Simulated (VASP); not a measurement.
# KNaCl2 (R-3m) in VASP: a series of runs

KNaCl2 is run at these levels: PBEsol; tasks: single point.

Program: VASP 6.6.1. These are calculated values, not measurements. Logs are shortened: lines on timing, memory, paths and dates and some standing lists are left out, and cuts for length are marked.

## (1) The cell of the first run

It takes space group R-3m (No. 166, trigonal). The conventional cell has a = 4.081 Å, b = 4.081 Å, c = 21.625 Å, α = 90.00°, β = 90.00°, γ = 120.00°. K (site symmetry -3m) has 6 Cl at 2.92 Å within 3.8 Å. Na (site symmetry -3m) has 6 Cl at 3.01 Å and 6 Na at 4.08 Å within 4.1 Å. Within 3.8 Å of Cl (site symmetry 3m) lie 3 K at 2.92 Å and 3 Na at 3.01 Å.

## (2) Single point, PBEsol

The input, INCAR:

```
  PREC = Accurate
  ENCUT = 520
  EDIFF = 1E-7
  ISMEAR = -1
  SIGMA = 0.35
  LREAL = False
  LASPH = True
  NELM = 80
  ALGO = Normal
  ISIF = 2
  LWAVE = False
  LCHARG = False
  GGA = PS
  NBANDS = 23
```

The input, KPOINTS:

```
Automatic mesh
0
Gamma
  6 6 6
```

The input, POSCAR:

```
KNaCl2
1.0
    2.0403755157      1.1780113533      7.2083746469
   -2.0403755157      1.1780113533      7.2083746469
    0.0000000000     -2.3560227065      7.2083746469
K Na Cl
1 1 2
Direct
    0.5000000000      0.5000000000      0.5000000000
    0.0000000000      0.0000000000      0.0000000000
    0.7533412978      0.7533412978      0.7533412978
    0.2466587022      0.2466587022      0.2466587022
```

Potentials or basis: VASP PAW PBE potentials, release 64 (K_sv, Na_pv, Cl).

The run is started by

```console
> cat potpaw_PBE.64/K_sv/POTCAR potpaw_PBE.64/Na_pv/POTCAR potpaw_PBE.64/Cl/POTCAR > POTCAR
> mpirun -np 1 vasp_std > vasp.out
```

OUTCAR:

```text
PREC = Accurate
   ENCUT = 520
   EDIFF = 1E-7
   ISMEAR = -1
   LREAL = False
   LASPH = True
   NELM = 80
   ISIF = 2
   GGA = PS

 ion  position               nearest neighbor table
   1  0.500  0.500  0.500-   4 2.92   4 2.92   3 2.92   3 2.92   4 2.92   3 2.92
   2  0.000  0.000  0.000-
   3  0.753  0.753  0.753-   1 2.92   1 2.92   1 2.92
   4  0.247  0.247  0.247-   1 2.92   1 2.92   1 2.92

  LATTYP: Found a trigonal (rhomboedric) cell.
 ALAT       =     7.5836342240
 COS(alpha) =     0.8552243755

  Lattice vectors:

 A1 = (   2.0403755157,   1.1780113533,   7.2083746469)
 A2 = (  -2.0403755157,   1.1780113533,   7.2083746469)
 A3 = (   0.0000000000,  -2.3560227065,   7.2083746469)

Analysis of symmetry for initial positions (statically):
=====================================================================
 Subroutine PRICEL returns:
 Original cell was already a primitive cell.

 Routine SETGRP: Setting up the symmetry group for a
 trigonal (rhombohedral) supercell.

 Subroutine GETGRP returns: Found 12 space group operations
 (whereof 12 operations were pure point group operations)
 out of a pool of 12 trial point group operations.

The static configuration has the point symmetry D_3d.

Analysis of symmetry for dynamics (positions and initial velocities):
=====================================================================
 Subroutine PRICEL returns:
 Original cell was already a primitive cell.

 Routine SETGRP: Setting up the symmetry group for a
 trigonal (rhombohedral) supercell.

 Subroutine GETGRP returns: Found 12 space group operations
 (whereof 12 operations were pure point group operations)
 out of a pool of 12 trial point group operations.

The dynamic configuration has the point symmetry D_3d.

 Subroutine INISYM returns: Found 12 space group operations
 (whereof 12 operations are pure point group operations),
 and found     1 'primitive' translations

----------------------------------------------------------------------------------------

                                     Primitive cell

  volume of cell :     103.9557

  direct lattice vectors                    reciprocal lattice vectors
     2.040375516  1.178011353  7.208374647     0.245052931  0.141481376  0.046242510
    -2.040375516  1.178011353  7.208374647    -0.245052931  0.141481376  0.046242510
     0.000000000 -2.356022707  7.208374647     0.000000000 -0.282962751  0.046242510

  length of vectors
     7.583634224  7.583634224  7.583634224     0.286716390  0.286716390  0.286716390

  position of ions in fractional coordinates (direct lattice)
     0.500000000  0.500000000  0.500000000
     0.000000000  0.000000000  0.000000000
     0.753341298  0.753341298  0.753341298
     0.246658702  0.246658702  0.246658702

  ion indices of the primitive-cell ions
   primitive index   ion index
                 1           1
                 2           2
                 3           3
                 4           4

----------------------------------------------------------------------------------------

 KPOINTS: Automatic mesh

Automatic generation of k-mesh.
 Grid dimensions read from file:
 generate k-points for:    6    6    6

 Generating k-lattice:

  Cartesian coordinates                     Fractional coordinates (reciprocal lattice)
     0.040842155  0.023580229  0.007707085     0.166666667  0.000000000  0.000000000
    -0.040842155  0.023580229  0.007707085     0.000000000  0.166666667  0.000000000
     0.000000000 -0.047160459  0.007707085     0.000000000  0.000000000  0.166666667

  Length of vectors
     0.047786065  0.047786065  0.047786065

  Shift w.r.t. Gamma in fractional coordinates (k-lattice)
     0.000000000  0.000000000  0.000000000

 Subroutine IBZKPT returns following result:
 ===========================================

 Found     32 irreducible k-points:

 Following reciprocal coordinates:
            Coordinates               Weight
  0.000000  0.000000  0.000000      1.000000
  0.166667  0.000000  0.000000      6.000000
  0.333333  0.000000  0.000000      6.000000
  0.500000  0.000000  0.000000      3.000000
  0.166667  0.166667  0.000000      6.000000
  0.333333  0.166667  0.000000     12.000000
[... 16 lines left out ...]
  0.500000  0.500000  0.166667      6.000000
 -0.333333  0.500000  0.166667     12.000000
 [... further k-points ...]
   k-points           NKPTS =     32   k-points in BZ     NKDIM =     32   number of bands    NBANDS=     23
   number of dos      NEDOS =    301   number of ions     NIONS =      4
   total plane-waves  NPLWV = 175616
   dimension x,y,z NGX =    56 NGY =   56 NGZ =   56
   dimension x,y,z NGXF=   112 NGYF=  112 NGZF=  112
   ions per type =               1   1   2
   NGX,Y,Z   is equivalent  to a cutoff of  12.28, 12.28, 12.28 a.u.
   NGXF,Y,Z  is equivalent  to a cutoff of  24.55, 24.55, 24.55 a.u.
 SYSTEM =  unknown system
   PREC   = accura    normal or accurate (medium, high low for compatibility)
   ISTART =      0    job   : 0-new  1-cont  2-samecut
   ICHARG =      2    charge: 1-file 2-atom 10-const
   ISPIN  =      1    spin polarized calculation?
   LNONCOLLINEAR =      F non collinear calculations
   LSORBIT =      F    spin-orbit coupling
   LASPH  =      T    aspherical Exc in radial PAW
   ENCUT  =  520.0 eV  38.22 Ry    6.18 a.u.  14.10 14.10 14.10*2*pi/ulx,y,z
   NELM   =     80;   NELMIN=  2; NELMDL= -5     # of ELM steps
   EDIFF  = 0.1E-06   stopping-criterion for ELM
   LREAL  =      F    real-space projection
   EDIFFG = 0.1E-05   stopping-criterion for IOM
   NSW    =      0    number of steps for IOM
   IBRION =     -1    ionic relax: 0-MD 1-quasi-New 2-CG
   NFREE  =      0    steps in history (QN), initial steepest desc. (CG)
   ISIF   =      2    stress and relaxation
   ISYM   =      2    0-nonsym 1-usesym 2-fastsym
   POTIM  = 0.5000    time-step for ionic-motion
   TEBEG  =    0.0;   TEEND  =   0.0 temperature during run
   PSTRESS=    0.0 pullay stress
   NELECT =      30.0000    total number of electrons
   NUPDOWN=      -1.0000    fix difference up-down
   EMIN   =  10.00;   EMAX   =-10.00  energy-range for DOS
   EFERMI =   0.00;   METHOD = LEGACY
   ISMEAR =    -1;   SIGMA  =   0.35  broadening in eV -4-tet -1-fermi 0-gaus
   EFERMI_NEDOS =   21; number of points for ismear=-14 and -15
   IALGO  =     38    algorithm
   IMIX   =      4    mixing-type and parameters
     AMIX     =   0.40;   BMIX     =  1.00
     AMIX_MAG =   1.60;   BMIX_MAG =  1.00
  volume/ion in A,a.u.               =      25.99       175.38
  Fermi-wavevector in a.u.,A,eV,Ry     =   1.081847  2.044394 15.924163  1.170393
  Thomas-Fermi vector in A             =   2.217874
   LORBIT       =      0    0 simple, 1 ext, 2 COOP (PROOUT), +10 PAW based schemes
   GGA     = PS    functional components
   LHFCALC =     F    Hartree Fock is set to
   AEXX    =    0.0000 exact exchange contribution
   IVDW    =     0    specifies the selected vdW correction
   LEPSILON=     F    determine dielectric tensor
   LRPA    =     F    only Hartree local field effects (RPA)
 non-spin polarized calculation
  energy-cutoff  :      520.00
  volume of cell :      103.96
 maximum number of plane-waves:      2823
   NGX = 29   NGY = 29   NGZ = 29

 number of electron      30.0000005 magnetization

 Free energy of the ion-electron system (eV)
  ---------------------------------------------------
  ext. energy  EPLUGINS =         0.00000000
  ---------------------------------------------------
  free energy    TOTEN  =       -13.70463913 eV

  energy without entropy =      -13.70172305  energy(sigma->0) =      -13.70318109

 E-fermi :   1.8269     XC(G=0):  -8.1108

 val. band max:       -1.2064470464   @ k =   0.0000   0.0000   0.0000
 cond. band min:       3.5528445257   @ k =   0.0000   0.0000   0.0000
 fundamental gap:      4.7592915721
 Fermi energy:         1.8269222104

 k-point     1 :       0.0000    0.0000    0.0000
  band No.  band energies     occupation
      1     -27.7969      2.00000
      2     -22.4965      2.00000
      3     -22.4965      2.00000
      4     -22.4841      2.00000
      5     -13.7688      2.00000
      6     -13.6403      2.00000
[... 15 lines left out ...]
     22       9.0828      0.00000
     23       9.0828      0.00000

 k-point     2 :       0.1667    0.0000    0.0000
  band No.  band energies     occupation
      1     -27.7907      2.00000
      2     -22.4995      2.00000
      3     -22.4971      2.00000
      4     -22.4834      2.00000
      5     -13.7018      2.00000
      6     -13.6526      2.00000
[... 15 lines left out ...]
     22       8.8719      0.00000
     23       9.2441      0.00000

 k-point     3 :       0.3333    0.0000    0.0000
  band No.  band energies     occupation
      1     -27.7782      2.00000
      2     -22.5055      2.00000
      3     -22.4985      2.00000
      4     -22.4819      2.00000
      5     -13.6918      2.00000
      6     -13.5398      2.00000
[... 15 lines left out ...]
     22       9.2186      0.00000
     23       9.6742      0.00000

 k-point     4 :       0.5000    0.0000    0.0000
  band No.  band energies     occupation
      1     -27.7719      2.00000
      2     -22.5085      2.00000
      3     -22.4992      2.00000
      4     -22.4811      2.00000
      5     -13.7121      2.00000
      6     -13.4480      2.00000
[... 15 lines left out ...]
     22       9.3809      0.00000
     23       9.8157      0.00000

 k-point     5 :       0.1667    0.1667    0.0000
  band No.  band energies     occupation
      1     -27.7907      2.00000
      2     -22.4995      2.00000
      3     -22.4971      2.00000
      4     -22.4834      2.00000
      5     -13.7181      2.00000
      6     -13.6355      2.00000
[... 434 lines left out ...]
 k-point    22 :      -0.1667    0.3333    0.1667
  band No.  band energies     occupation
      1     -27.7719      2.00000
      2     -22.5069      2.00000
      3     -22.5008      2.00000
      4     -22.4811      2.00000
      5     -13.6720      2.00000
      6     -13.4949      2.00000
[... 15 lines left out ...]
     22       9.7624      0.00000
     23      10.0823      0.00000

 k-point    23 :       0.5000    0.5000    0.1667
  band No.  band energies     occupation
      1     -27.7782      2.00000
      2     -22.5055      2.00000
      3     -22.4985      2.00000
      4     -22.4819      2.00000
      5     -13.6972      2.00000
      6     -13.5344      2.00000
[... 15 lines left out ...]
     22       9.4639      0.00000
     23       9.7522      0.00000

 k-point    24 :      -0.3333    0.5000    0.1667
  band No.  band energies     occupation
      1     -27.7719      2.00000
      2     -22.5069      2.00000
      3     -22.5008      2.00000
      4     -22.4811      2.00000
      5     -13.6642      2.00000
      6     -13.5042      2.00000
[... 15 lines left out ...]
     22       9.5049      0.00000
     23      10.5026      0.00000

 [... further k-points ...]

------------------------ aborting loop because EDIFF is reached ----------------------------------------

  FORCE on cell =-STRESS in cart. coord.  units (eV):
  Direction    XX          YY          ZZ          XY          YZ          ZX
  --------------------------------------------------------------------------------------
  -------------------------------------------------------------------------------------
  Total        1.0880828      1.0880828     -0.0743137      0.0000000     -0.0000000      0.0000000
  in kB       16.7696633     16.7696633     -1.1453315      0.0000000     -0.0000000      0.0000000
  external PRESSURE =      10.7979984 kB  Pullay stress =       0.0000000 kB

 VOLUME and BASIS-vectors are now :
 -----------------------------------------------------------------------------
  energy-cutoff  :      520.00
  volume of cell :      103.96
      direct lattice vectors                 reciprocal lattice vectors
     2.040375516  1.178011353  7.208374647     0.245052931  0.141481376  0.046242510
    -2.040375516  1.178011353  7.208374647    -0.245052931  0.141481376  0.046242510
     0.000000000 -2.356022707  7.208374647     0.000000000 -0.282962751  0.046242510

 POSITION                                       TOTAL-FORCE (eV/Angst)
 -----------------------------------------------------------------------------------
      0.00000      0.00000     10.81256         0.000000      0.000000      0.000000
      0.00000      0.00000      0.00000        -0.000000      0.000000      0.000000
      0.00000      0.00000     16.29110         0.000000     -0.000000     -0.910647
      0.00000      0.00000      5.33403         0.000000      0.000000      0.910647
 -----------------------------------------------------------------------------------
    total drift:                                0.000000     -0.000000      0.000000

  FREE ENERGIE OF THE ION-ELECTRON SYSTEM (eV)
  ---------------------------------------------------
  free  energy   TOTEN  =       -13.7046391315 eV

  energy  without entropy=      -13.7017230547  energy(sigma->0) =      -13.70318109
```

Wall time 3.4 min (1 thread of Intel Xeon Platinum 8488C (Sapphire Rapids), shared host); peak memory 0.42 GiB.

What came out:

```
Free energy            : -13.7046 eV
Pressure               : 1.1 GPa
Largest force          : 0.911 eV/Å
Band gap on the k mesh : 4.76 eV
```

Forces in eV/Å, atoms in the order of the input:
```
K    0.000  0.000  0.000
Na   0.000  0.000  0.000
Cl   0.000  0.000 -0.911
Cl   0.000  0.000  0.911
```

Caveat: so wide a smearing shifts energies and pressures; the PAW data sets were made with another functional, which shifts forces and pressure a little. A k mesh can miss the band edges.

## (3) Single point, PBEsol

The input, INCAR:

```
SYSTEM = KNaCl2
PREC = Accurate
ENCUT = 520
EDIFF = 1E-7
ISMEAR = -1
SIGMA = 0.35
LREAL = .FALSE.
LASPH = .TRUE.
NELM = 60
ALGO = Normal
ISIF = 2
LWAVE = .FALSE.
LCHARG = .FALSE.
GGA = PS
NBANDS = 23
```

The input, KPOINTS:

```
regular mesh
0
G
  6 6 6
  0 0 0
```

The input, POSCAR:

```
KNaCl2
1.0
    2.2457191291      1.2965665437      5.9504071192
   -2.2457191291      1.2965665437      5.9504071192
    0.0000000000     -2.5931330875      5.9504071192
K Na Cl
1 1 2
Direct
    0.5000000000      0.5000000000      0.5000000000
    0.0000000000      0.0000000000      0.0000000000
    0.7372511549      0.7372511549      0.7372511549
    0.2627488451      0.2627488451      0.2627488451
```

Potentials or basis: VASP PAW PBE potentials, release 64 (K_sv, Na_pv, Cl).

The run is started by

```console
> cat potpaw_PBE.64/K_sv/POTCAR potpaw_PBE.64/Na_pv/POTCAR potpaw_PBE.64/Cl/POTCAR > POTCAR
> mpirun -np 1 vasp_std > vasp.out
```

Run time: 2 min. Hardware: 1 thread of Intel Xeon Platinum 8488C (Sapphire Rapids), shared host; peak memory 0.33 GiB.

The run converged. Its results:

```
Free energy            : -13.8064 eV
Pressure               : -0.2 GPa
Largest force          : 0.196 eV/Å
Band gap on the k mesh : 4.53 eV
```

Forces in eV/Å, atoms in the order of the input:
```
K    0.000  0.000  0.000
Na   0.000  0.000  0.000
Cl   0.000  0.000  0.196
Cl   0.000  0.000 -0.196
```

Stress tensor (GPa, compression positive):
```
-1.00  0.00  0.00
 0.00 -1.00  0.00
 0.00  0.00  1.30
```

Levels at points of the mesh, in eV from the valence-band top:
| k point | band 13 | band 14 | band 15 | band 16 | band 17 | band 18 |
| --- | --- | --- | --- | --- | --- | --- |
| (0.00, 0.00, 0.00) | -0.39 | -0.39 | 0.00 | 4.53 | 6.84 | 8.10 |
| (0.50, 0.00, 0.00) | -0.77 | -0.51 | -0.51 | 6.89 | 7.28 | 8.01 |
| (0.50, 0.50, 0.00) | -0.55 | -0.30 | -0.27 | 6.27 | 7.01 | 7.72 |
| (0.50, 0.50, 0.50) | -0.78 | -0.62 | -0.62 | 6.09 | 6.24 | 7.56 |

Caveat: so wide a smearing shifts energies and pressures; the PAW data sets were made with another functional, which shifts forces and pressure a little.
